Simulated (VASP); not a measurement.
# SrCo2P2: energy above the fitted minimum against volume, fitted and tested on a withheld row

System: SrCo2P2, 2 Sr, 4 Co and 4 P in the cell, space group Fmmm. From the study “SrCo2P2 with PBEsol + U: from relaxation to properties”.

Method: Birch-Murnaghan fit, PBEsol, DFT+U (Co d 4 eV); plane waves and PAW (VASP 6.6.1). Each value belongs to the state of the run that gave it; which state is the ground state of this level was not settled, though the lowest energy at equal settings points to it. Spin-orbit coupling is left out; it would split some degenerate bands. Only a few collinear orders were tried, on the cell as listed. No search among competing phases was made, and a listed structure need not be the one stable at ambient conditions. All values are for a static lattice at zero temperature.

Computed values, one withheld:

| volume (Å³/atom) | energy above the fitted minimum (eV/atom) |
| --- | --- |
| 14.77 | 0.02344 |
| 15.084 | 0.01059 |
| 15.398 | 0.00299 |
| 15.713 | 0.00007 |
| 16.027 | 0.00124 |
| 16.341 | ? |
| 16.655 | 0.01380 |

Choose a law, fit it, and give the withheld energy above the fitted minimum (volume = 16.341 Å³/atom).

**Law.** Energy against volume follows the Birch–Murnaghan form, which is a polynomial in the Eulerian strain: third order, a cubic in t = (V/15.713)^(−2/3) − 1. In symbols, E = c0 + c1 t + c2 t² + c3 t³, with energy above the fitted minimum in eV/atom.

**Fit.** Least squares on 6 rows gives c0 = 7.4059e-5, c1 = 0.0591297, c2 = 11.3771 and c3 = 9.26909.

| volume (Å³/atom) | t | computed | fit | computed − fit |
| --- | --- | --- | --- | --- |
| 14.77 | 0.042123 | 0.02344 | 0.023445 | -0.000005 |
| 15.084 | 0.02761 | 0.01059 | 0.010575 | 0.000015 |
| 15.398 | 0.013592 | 0.00299 | 0.003003 | -0.000013 |
| 15.713 | 0 | 0.00007 | 0.000074 | -0.000004 |
| 16.027 | -0.013104 | 0.00124 | 0.001232 | 0.000008 |
| 16.655 | -0.038071 | 0.01380 | 0.013802 | -0.000002 |

The slope vanishes at t = -0.002607, so the minimum lies at V = 15.713 × (1 + t)^(−3/2) = 15.77 Å³/atom. There B = V d²E/dV² = (4/9)(1 + t)² (d²E/dt²) / V = 102 GPa.

**Prediction.** At volume = 16.341 Å³/atom, t = -0.025788, so the law predicts 0.005956 eV/atom. The computed value is 0.00596 eV/atom, within one unit of its last digit of the prediction. The row lies between fitted rows, so this is an interpolation. The miss is of the size of the rounding of the printed values.

Measured cost of this study's runs, whether or not they are used above (VASP, PBEsol+U, spin-polarised, SrCo2P2, cutoff 400 eV), all on 8 MPI ranks of Intel Xeon 6975P-C (Granite Rapids), shared host:

| run | atoms | k-mesh | runs | wall time |
| --- | --- | --- | --- | --- |
| SCF | 5 | 8×8×8 | 2 | 63 s to 1.7 min each |
| SCF | 10 | 6×6×6 | 9 | 2.3 to 4.1 min each |
| SCF | 10 | 8×8×8 | 2 | 5.3 to 11 min each |
| cell relaxation | 10 | 5×5×5 | 1 | 14 min |
| cell relaxation | 10 | 6×6×6 | 1 | 7.1 min |
| SCF and bands | 10 | 6×6×6 | 1 | 6.7 min |
| SCF and DOS | 10 | 8×8×8 | 1 | 7.4 min |
| SCF and field gradients | 10 | 6×6×6 | 1 | 2.7 min |

[Hosts, paths, dates, database ids (printed as entryN), source tags and the programs' standing remarks are cut or masked in the printed files.]

[A measured line is paired with the nearest computed mode of its activity, which favours agreement.]

[In band tables of VASP the shares of atoms and orbitals are scaled to a sum of 1 inside the atoms' spheres.]
